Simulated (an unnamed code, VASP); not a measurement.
**TaC: VASP beside the unnamed code**

One calculation is typed for both programs; each brings its own data sets. How far apart do they land? The structure shown is the end of the unnamed-code relaxation below.

Program: the unnamed code. Level of theory: plane waves, with VASP 6.6.1 beside it; PBEsol. Results are calculated unless marked as measured.

### Step 1. The structure

Symmetry: I4/mmm, No. 139, tetragonal system. The conventional cell has a = 3.158 Å, b = 3.158 Å, c = 4.262 Å, α = 90.00°, β = 90.00°, γ = 90.00°. Nearest to C lie 6 Ta at 2.13 to 2.23 Å. Nearest to Ta lie 6 C at 2.13 to 2.23 Å. Farther neighbours are not listed.

Structure file:

```cif
data_structure
_symmetry_space_group_name_H-M 'I4/mmm'
_symmetry_Int_Tables_number 139
_cell_length_a 3.1577
_cell_length_b 3.1577
_cell_length_c 4.2619
_cell_angle_alpha 90.000
_cell_angle_beta 90.000
_cell_angle_gamma 90.000
_cell_volume 42.50
loop_
_atom_site_label
_atom_site_type_symbol
_atom_site_symmetry_multiplicity
_atom_site_Wyckoff_symbol
_atom_site_fract_x
_atom_site_fract_y
_atom_site_fract_z
_atom_site_occupancy
C1 C 2 b 0.00000 0.00000 0.50000 1
Ta1 Ta 2 a 0.00000 0.00000 0.00000 1
```

### Step 2. The unnamed code: relaxation, PBEsol

The unnamed code runs on its PAW soft_1 files.

This run makes the geometry at which the two programs are then compared.

File input.yaml:

```yaml
crystal:
  lattice:
    - [0.0, 2.2285624646, 2.1309709578]
    - [2.2285624646, 0.0, 2.1309709578]
    - [2.2285624646, 2.2285624646, 0.0]
  atoms:
    - { symbol: C, position: [0.5, 0.5, 0.5] }
    - { symbol: Ta, position: [0.0, 0.0, 0.0] }
  conventional_axes: [[-1, 1, 1], [1, -1, 1], [1, 1, -1]]
kpoints:
  mp_grid: { grid: [16, 16, 16] }
hamiltonian:
  xc: pbesol
  pseudopotentials: { kind: paw, paw: { folder: soft_1 }, xc_functional: pbe }
scf:
  occupations: { method: methfessel_paxton, width: 0.2 }
output:
  forces: true
  stress: true
  eigenvalues: true
relax:
  adjacent_minimum: "off"
  f_tol: 0.001
  max_steps: 60
  cell: { stress_tol: 0.01, fix: [c, angles] }
```

Run with:

```sh
dft run input.yaml --threads 4 --pin off --max-ram 10240MiB --backend cpu --events-out ev --progress --plain --runs-dir out
```

Numbers of over 12 decimals in the logs are rounded to 6 here.

The program printed:

```text
Engine: dft, x86_64-unknown-linux-gnu
Pseudopotentials: kind: paw
Pseudopotential: C, paw, valence charge 4, recommended cutoff 420 eV (normal), soft_1/C.paw
Pseudopotential: Ta, paw, valence charge 13, recommended cutoff 420 eV (normal), soft_1/Ta.paw
Functional definition: PBEsol
  exchange = pbesol_x
  correlation = pbesol_c
Crystal: 2 atoms, lattice volume = 21.167 Å³
Basis set: ecut = 420 eV, 403 PW (Γ), exchange–correlation on 48×48×48 points (8 copies of the dense FFT grid, shifted against one another)
Bands: 13, of which v1, the nominal top of the filled ones, is band 9 counted from 1 (8 counted from 0)
Symmetry: 16 space group operations
Space group: I4/mmm (ITA 139), of the structure as read, at distance tolerance 2.8e-5 Å
k-points: 349 of 4096
Non-local potential: C, projectors of the file, l = 0: 2, l = 1: 2, l = 2: 1
Non-local potential: Ta, projectors of the file, l = 0: 3, l = 1: 2, l = 2: 2, l = 3: 1
PAW form: soft (Blöchl's): semilocal exchange-correlation on the pseudo side does not see the compensation charge
PAW frozen core: C, regenerated for the run's functional, and the local potential with it (the file was generated under x = pbe(κ = 0.804, μ = 0.219515), c = pbe(β = 0.066725))
PAW frozen core: Ta, regenerated for the run's functional, and the local potential with it (the file was generated under x = pbe(κ = 0.804, μ = 0.219515), c = pbe(β = 0.066725))
PAW one-centre angular grid: C, 110 points (default); XC on 64 Gauss nodes
PAW one-centre angular grid: Ta, 590 points (default); XC on 64 Gauss nodes
Initial density: superposition of atomic densities (chi_scale 0.1, normalization cell, long waves kept (reshape's long-wave potential 0.00 eV rms))
Initial wavefunctions: pseudopotential atomic-orbital guess
Functional: x = pbesol(κ = 0.804, μ = 0.123457), c = pbesol(β = 0.046)
SCF iter   1: F=—  HF=-10056.257723 eV  |F-HF|=—  |Δ(HF+E_count)|=         —  Δρ=1.09e-1  dr2=3.43e0  ethr=3.10e-3  ⟨swp⟩=5.0  Hψ=22197  notcnv=0
preconditioner: auto → none  [metal: Δε(μ)=0.008 eV  Ē_g=11.421 eV  σ=0.200 eV  W_gap=0.03  n_scr=8 (ndim 8)  ℏωp=24.2 eV  f_vac=0.000  D(μ)=0.59/eV (n_scr^D=0)  sad-step TF]
SCF iter   2: F=—  HF=-10055.803127 eV  |F-HF|=—  |Δ(HF+E_count)|=   4.55e-1  S|Δr|=    0.00e0  Δρ=7.54e-2  dr2=1.66e0  ethr=3.10e-3  ⟨swp⟩=1.9  Hψ=8058  notcnv=0  defer=80
SCF iter   3: F=—  HF=-10055.363013 eV  |F-HF|=—  |Δ(HF+E_count)|=   4.40e-1  S|Δr|=    0.00e0  Δρ=4.74e-3  dr2=3.42e-3  ethr=3.10e-3  ⟨swp⟩=2.1  Hψ=7531  notcnv=0  defer=80
SCF iter   4: F=—  HF=-10055.363385 eV  |F-HF|=—  |Δ(HF+E_count)|=   3.72e-4  S|Δr|=    0.00e0  Δρ=7.47e-4  dr2=4.61e-5  ethr=2.01e-5  ⟨swp⟩=2.1  Hψ=9679  notcnv=0  defer=81
SCF iter   5: F=—  HF=-10055.363442 eV  |F-HF|=—  |Δ(HF+E_count)|=   5.65e-5  S|Δr|=    0.00e0  Δρ=7.41e-5  dr2=7.22e-7  ethr=2.71e-7  ⟨swp⟩=2.1  Hψ=5849  notcnv=0  defer=81
SCF iter   6: F=-10055.363441 eV  HF=-10055.363441 eV  |F-HF|=2.08e-8  |Δ(HF+E_count)|=   2.45e-7  S|Δr|=    0.00e0  Δρ=1.28e-5  dr2=3.07e-8  ethr=5.88e-10  ⟨swp⟩=7.2  Hψ=22098  notcnv=0
SCF 1 converged in 6 iterations: F = -10055.363441 eV  dr2 = 3.07e-8
  greatest PAW one-centre occupation: 0.999 electrons in one spin orbital (limit 2), on the Ta atom at site 1 (counted from 0), in its partial waves of l = 0
relax step   1: F+E_penalty+E_count = -10055.36344145 eV  Δ(F+E_penalty+E_count) = +0.000e0 eV  max|allowed force component| = 3.944e-30 eV/Å  Δτ_max = 0.0000 Å  P = +13.796 GPa  Ω = 21.167 Å³  fix = [c, alpha, beta, gamma]  reactions: c +38.066 GPa  (6 SCF iters, dr2 threshold 1.00e-7 eV, accepted)
[...]
relax step   2: F+E_penalty+E_count = -10055.36368975 eV  Δ(F+E_penalty+E_count) = -2.483e-4 eV  max|allowed force component| = 1.578e-29 eV/Å  Δτ_max = 0.0000 Å  P = +12.000 GPa  Ω = 21.273 Å³  energy of the carried Pulay correction = -1.283e-4 eV  fix = [c, alpha, beta, gamma]  reactions: c +37.030 GPa  (4 SCF iters, dr2 threshold 2.00e-7 eV, accepted)
[...]
relax step   3: F+E_penalty+E_count = -10055.36376103 eV  Δ(F+E_penalty+E_count) = -7.128e-5 eV  max|allowed force component| = 4.142e-30 eV/Å  Δτ_max = 0.0000 Å  P = +12.421 GPa  Ω = 21.248 Å³  energy of the carried Pulay correction = -9.792e-5 eV  fix = [c, alpha, beta, gamma]  reactions: c +37.275 GPa  (3 SCF iters, dr2 threshold 2.00e-7 eV, accepted)
[...]
relax step   4: F+E_penalty+E_count = -10055.36386199 eV  Δ(F+E_penalty+E_count) = -1.010e-4 eV  max|allowed force component| = 3.747e-30 eV/Å  Δτ_max = 0.0000 Å  P = +12.427 GPa  Ω = 21.248 Å³  fix = [c, alpha, beta, gamma]  reactions: c +37.278 GPa  stress off target by 1.81e-3 GPa on what of the cell is left free  SCF on the basis re-selected at this cell (its energy is not comparable with the rows above)  (4 SCF iters)
basis re-selected at this cell: Δ(F+E_penalty+E_count) = -1.010e-4 eV, ΔP = +0.006 GPa vs the last step (what re-selecting the basis moved, of the pressure what is left beyond the Pulay correction that the steps carried, after the strain that the cell walked since its last selection, with what the two solves' SCF thresholds leave and, on support functions, any second-order correction that the steps lacked; it is no m [...]
SCF converged after 4 iterations
Stability not checked: this state was not tested for a lower state beside it, because cold or Methfessel-Paxton smearing, or corrected tetrahedra, fill the levels in a way that the test cannot read (fill_not_monotonic; see scf.lower_state_search)
Free energy (F): -10055.363862 eV
Harris-Foulkes:  -10055.363862 eV  (|F-HF|=5.46e-12)
Internal energy: -10055.363083 eV  (E = F + TS)
E sigma→0 (E₀):  -10055.363667 eV
Entropy (-TS):   -0.000779 eV (-0.390 meV/atom)
Fermi energy:    20.655312 eV
Step filling:    the computed levels leave a gap of 0.0154 eV = 0.1 smearing widths at the electron count; against every level under it full and every level over it empty, smearing changes F+E_penalty+E_count by -0.746 meV and its σ→0 estimate by -0.551 meV
--- Per-component energies (eV) ---
  E_band       = -53.784341
  E_kinetic    = 483.508589
  E_local      = -524.801004  (includes V_loc(G=0)·N_el)
  E_nonlocal   = 15.307246
  E_hartree    = 189.838657
  E_xc         = -367.952511
  E_vxc        = -294.444426  (∫ρ·V_xc dr)
  E_paw        = -8277.664104  (= ΣΔE_a)
  E_vpaw       = -113.032192  (= ΣTr[D̂ρ^β])
  E_aug_tail   = 0.000117  (compensation charges beyond the density's cutoff)
  E_ewald      = -1573.834886
  E_core_change = 0.234813  (= ΣΔE_core)
  E_smearing   = -0.000779  (= −TS)
  E_closure    = 0.000000  (closes the sum)
  Σ components = -10055.363862   (vs F -10055.363862, Δ=0.00e0)
--- Forces (eV/Å), atoms counted from 1 ---
  atom   1  C      0.00000000     0.00000000     0.00000000
  atom   2  Ta    -0.00000000     0.00000000     0.00000000
  max |Σ_I F_I| component: 5.13e-30 eV/Å
--- Stress (GPa, compression-positive) ---
        0.001811       0.000000       0.000000
        0.000000       0.001811       0.000000
        0.000000       0.000000      37.278388
  P = ⅓ Tr σ = 12.4273 GPa (124.273 kbar)
--- Band table (eV; the first three rows and the last of 349) ---
  k-point 0: bands = [... 5 lower, 19.0266, 19.0266, 19.5932, 20.0271, 20.0271, 20.3511, 20.9998, 21.5006]
  k-point 1: bands = [... 5 lower, 18.5468, 18.7579, 19.1457, 19.6426, 19.8789, 20.5307, 21.8882, 22.3827]
  k-point 2: bands = [... 5 lower, 17.5185, 17.8919, 18.2179, 19.8259, 20.0275, 20.9547, 23.2650, 23.8072]
  k-point 348: bands = [... 5 lower, 15.7568, 16.4510, 18.6576, 18.6576, 23.4682, 24.9909, 24.9909, 28.2379]
--- Relaxed structure (3 steps of the walk, 3 accepted, 1 SCFs on fresh bases) ---
  F+E_penalty+E_count = -10055.36386199 eV   max|allowed force component| = 3.747e-30 eV/Å   (the final SCF, on the basis selected at the relaxed cell)
  cell:  # Å, volume = 21.2480 Å³
    - [0.0, 2.232827, 2.1309709578]
    - [2.232827, 0.0, 2.1309709578]
    - [2.232827, 2.232827, 0.0]
  atoms:
    - { symbol: C, position: [0.5, 0.5, 0.5] }
    - { symbol: Ta, position: [0, 0, 0] }
```

Elapsed: 19 s, on 4 threads of Intel Xeon at 2.50GHz (Skylake/Cascade Lake), shared host; peak memory 0.44 GiB.

### Step 3. VASP: single point, PBEsol, pair 1

The same cell, functional, mesh and smearing now go to VASP, with its own data sets.

Lines of VASP's logs that name or quote its potential files are left out.

File INCAR:

```
SYSTEM = TaC
PREC = Accurate
ENCUT = 600
EDIFF = 1E-06
NELM = 120
ISMEAR = 1
SIGMA = 0.2
LREAL = .FALSE.
ALGO = Normal
GGA = PS
NBANDS = 13
LASPH = .TRUE.
LORBIT = 11
LWAVE = .FALSE.
LCHARG = .FALSE.
ISIF = 2
GGA_COMPAT = .FALSE.
KPAR = 2
```

File POSCAR:

```
TaC
1.0
    0.0000000000      2.2328268416      2.1309709578
    2.2328268416      0.0000000000      2.1309709578
    2.2328268416      2.2328268416      0.0000000000
C Ta
1 1
Direct
    0.5000000000      0.5000000000      0.5000000000
    0.0000000000      0.0000000000      0.0000000000
```

File KPOINTS:

```
Automatic mesh
0
Gamma
16 16 16
0 0 0
```

The projector-augmented-wave data sets are C and Ta_pv (PBE family, release 64).

Run with:

```sh
mpirun -np 2 vasp_std
```

The program printed:

```text
[banner, memory and clock lines left out]
running    2 mpi-ranks, on    1 nodes
 distrk:  each k-point on    1 cores,    2 groups
 distr:  one band on    1 cores,    1 groups

 POSCAR found type information on POSCAR C Ta
 POSCAR found :  2 types and       2 ions
|                                                                             |
|               ----> ADVICE to this user running VASP <----                  |
|                                                                             |
|     You enforced a specific xc type in the INCAR file but a different       |
|     [... a line on the potential file left out ...]
|     I HOPE YOU KNOW WHAT YOU ARE DOING!                                     |
|                                                                             |

 LDA part: xc-table for (Slater+PW92), standard interpolation
 POSCAR, INCAR and KPOINTS ok, starting setup
 FFT: planning ... GRIDC
 FFT: planning ... GRID_SOFT
 FFT: planning ... GRID
 WAVECAR not read
 entering main loop
       N       E                     dE             d eps       ncg     rms          rms(c)
DAV:   1     0.876545024818E+02    0.87655E+02   -0.86485E+03  9074   0.126E+03
DAV:   2    -0.236923444996E+02   -0.11135E+03   -0.10637E+03 10997   0.322E+02
DAV:   3    -0.266673239139E+02   -0.29750E+01   -0.29467E+01 11040   0.470E+01
DAV:   4    -0.266883968969E+02   -0.21073E-01   -0.20890E-01 10187   0.417E+00
DAV:   5    -0.266885368220E+02   -0.13993E-03   -0.13990E-03 10978   0.311E-01    0.269E+01
DAV:   6    -0.234922441133E+02    0.31963E+01   -0.82196E+00 10583   0.261E+01    0.103E+01
DAV:   7    -0.234566827513E+02    0.35561E-01   -0.39942E-01 10434   0.499E+00    0.646E+00
DAV:   8    -0.234282372813E+02    0.28445E-01   -0.90165E-02 10754   0.226E+00    0.111E+00
DAV:   9    -0.234237561757E+02    0.44811E-02   -0.12642E-02 10489   0.726E-01    0.143E-01
DAV:  10    -0.234237060063E+02    0.50169E-04   -0.69219E-04 11138   0.322E-01    0.535E-02
DAV:  11    -0.234236858215E+02    0.20185E-04   -0.54864E-05 10859   0.807E-02    0.969E-03
DAV:  12    -0.234236853812E+02    0.44028E-06   -0.35411E-06 10173   0.187E-02
   1 F= -.23423685E+02 E0= -.23423421E+02  d E =-.791739E-03
```

Hardware: 2 MPI ranks of Intel Xeon Platinum 8488C (Sapphire Rapids), shared host.

OUTCAR, selected parts (step 3):

```text
ion  position               nearest neighbor table
   1  0.500  0.500  0.500-   2 2.13   2 2.13   2 2.23   2 2.23   2 2.23   2 2.23
   2  0.000  0.000  0.000-   1 2.13   1 2.13   1 2.23   1 2.23   1 2.23   1 2.23

  LATTYP: Found a body centered tetragonal cell.
 ALAT       =     3.1576940018
 C/A-ratio  =     1.3497007351

 Subroutine GETGRP returns: Found 16 space group operations
 (whereof 16 operations were pure point group operations)

The static configuration has the point symmetry D_4h.

 Found    349 irreducible k-points:

   k-points           NKPTS =    349   k-points in BZ     NKDIM =    349   number of bands    NBANDS=     13

   dimension x,y,z NGX =    28 NGY =   28 NGZ =   28
   dimension x,y,z NGXF=    56 NGYF=   56 NGZF=   56

   ENCUT  =  600.0 eV  44.10 Ry    6.64 a.u.   6.16  6.16  6.31*2*pi/ulx,y,z

   NELECT =      15.0000    total number of electrons

 k-points in reciprocal lattice and weights: Automatic mesh
   0.00000000  0.00000000  0.00000000       0.000
   0.06250000  0.00000000  0.00000000       0.002
   0.12500000  0.00000000  0.00000000       0.002
   0.18750000 -0.00000000  0.00000000       0.002
   0.25000000  0.00000000  0.00000000       0.002
   0.31250000 -0.00000000  0.00000000       0.002
   0.37500000 -0.00000000  0.00000000       0.002
   0.43750000 -0.00000000  0.00000000       0.002
   0.50000000  0.00000000  0.00000000       0.001
[...]
-0.31250000  0.18750000  0.50000000       0.001
  -0.25000000  0.25000000  0.50000000       0.000

 average (electrostatic) potential at core
       1 -46.5125       2 -34.4513

 E-fermi :   8.6813

 k-point     1 :       0.0000    0.0000    0.0000
  band No.  band energies     occupation
    ...
      6       7.0374      2.00000
      7       7.6018      2.00000
      8       8.0805      2.00018
      9       8.0805      2.00018
     10       8.4075      2.06569
     11       9.0024     -0.04564
     12       9.5064     -0.00000
     13      15.9369      0.00000

 k-point     2 :       0.0625    0.0000    0.0000
  band No.  band energies     occupation
    ...
      6       6.7779      2.00000
      7       7.1702      2.00000
      8       7.6669      2.00000
      9       7.9022      2.00000
     10       8.5754      1.77184
     11       9.9116     -0.00000
     12      10.4076     -0.00000
     13      16.1538      0.00000

 k-point     3 :       0.1250    0.0000    0.0000
  band No.  band energies     occupation
    ...
      5       5.5408      2.00000
      6       5.9148      2.00000
      7       6.2435      2.00000
      8       7.8405      2.00000
      9       8.0412      2.00006
     10       8.9968     -0.04823
     11      11.2980     -0.00000
     12      11.8429     -0.00000
     13      16.7219      0.00000

  Total        0.1103207      0.1103207      5.0825715      0.0000000      0.0000000     -0.0000000
  in kB        8.3185961      8.3185961    383.2449704      0.0000000      0.0000000     -0.0000000
  external PRESSURE =     133.2940542 kB  Pullay stress =       0.0000000 kB

  energy-cutoff  :      600.00
  volume of cell :       21.25
      direct lattice vectors                 reciprocal lattice vectors
     0.000000000  2.232826842  2.130970958    -0.223931382  0.223931382  0.234634826
     2.232826842  0.000000000  2.130970958     0.223931382 -0.223931382  0.234634826
     2.232826842  2.232826842  0.000000000     0.223931382  0.223931382 -0.234634826

 POSITION                                       TOTAL-FORCE (eV/Angst)
 -----------------------------------------------------------------------------------
      2.23283      2.23283      2.13097         0.000000      0.000000     -0.000000
      0.00000      0.00000      0.00000         0.000000      0.000000      0.000000
 -----------------------------------------------------------------------------------
    total drift:                                0.000000      0.000000      0.000000

  FREE ENERGIE OF THE ION-ELECTRON SYSTEM (eV)
  ---------------------------------------------------
  free  energy   TOTEN  =       -23.4236853812 eV

  energy  without entropy=      -23.4228936423  energy(sigma->0) =      -23.42342147

 total charge
# of ion       s       p       d       tot
------------------------------------------
    1        0.865   1.605   0.000   2.470
    2        0.313   6.302   2.468   9.084
--------------------------------------------------
tot          1.179   7.907   2.468  11.553

[... 3 further parts left out ...]
```

The run ends at a pressure of 13.33 GPa.

### Step 4. Differences

Known differences besides the potentials themselves: the data sets hold 17 valence electrons in the unnamed code (on its PAW soft_1 files) and 15 in VASP; the cutoff is 420 eV in the unnamed code and 600 eV in VASP; the unnamed code makes its cores anew for this functional, VASP keeps those of its PBE data sets; the unnamed code's pressure holds a Pulay correction, VASP's none. Total energies have different zeros and are not compared.

Both answers:

```tsv
quantity	unnamed code	VASP	difference
pressure (GPa)	12.43	13.33	-0.90
```

### Step 5. The unnamed code: relaxation, PBEsol

This run makes the geometry at which the two programs are then compared. The cell compared in this pair holds 21.71 Å³, against 21.25 Å³ for the pair before.

The structure compared here is the end of the unnamed-code relaxation.

input.yaml, as its differences from that of step 2:

```diff
@@ -2,5 +2,5 @@
   lattice:
-    - [0.0, 2.2285624646, 2.1309709578]
-    - [2.2285624646, 0.0, 2.1309709578]
-    - [2.2285624646, 2.2285624646, 0.0]
+    - [0.0, 2.2197614143, 2.1975638001]
+    - [2.2197614143, 0.0, 2.1975638001]
+    - [2.2197614143, 2.2197614143, 0.0]
   atoms:
```

Run with:

```sh
dft run input.yaml --threads 4 --pin off --max-ram 10240MiB --backend cpu --events-out ev --progress --plain --runs-dir out
```

The program printed:

```text
[...]
Crystal: 2 atoms, lattice volume = 21.656 Å³
Basis set: ecut = 420 eV, 411 PW (Γ), exchange–correlation on 48×48×48 points (8 copies of the dense FFT grid, shifted against one another)
Bands: 13, of which v1, the nominal top of the filled ones, is band 9 counted from 1 (8 counted from 0)
Symmetry: 16 space group operations
[...]
k-points: 349 of 4096
[...]
k-point 348: bands = [... 5 lower, 15.4593, 15.6454, 18.3566, 18.3566, 22.8643, 24.3915, 24.3915, 27.3174]
--- Relaxed structure (3 steps of the walk, 3 accepted, 1 SCFs on fresh bases) ---
[...]
cell:  # Å, volume = 21.7058 Å³
    - [0, 2.222299, 2.1975638001]
    - [2.222299, 0, 2.1975638001]
    - [2.222299, 2.222299, 0]
  atoms:
    - { symbol: C, position: [0.500000, 0.500000, 0.500000] }
    - { symbol: Ta, position: [0, 0, 0] }
[key lines of the parts left out:]
SCF converged after 4 iterations
Free energy (F): -10055.456961 eV
Fermi energy:    20.132978 eV
P = ⅓ Tr σ = 2.8168 GPa (28.168 kbar)
```

Wall time 18 s (4 threads of Intel Xeon at 2.50GHz (Skylake/Cascade Lake), shared host); peak memory 0.44 GiB.

[end of part 1 of 2]

[Lines on the potential files, build, host, timing and source positions are cut from VASP's logs without a mark.]

[Logs are printed without paths, hosts, clocks, repeated set-up lines and the standing remarks that a program may print on its own settings, such as how far it seeks lower states.]

[Hosts, paths, dates, database ids (printed as entryN), source tags and the programs' standing remarks are cut or masked in the printed files.]

[VASP runs that did not converge can be left out without a line of their own.]
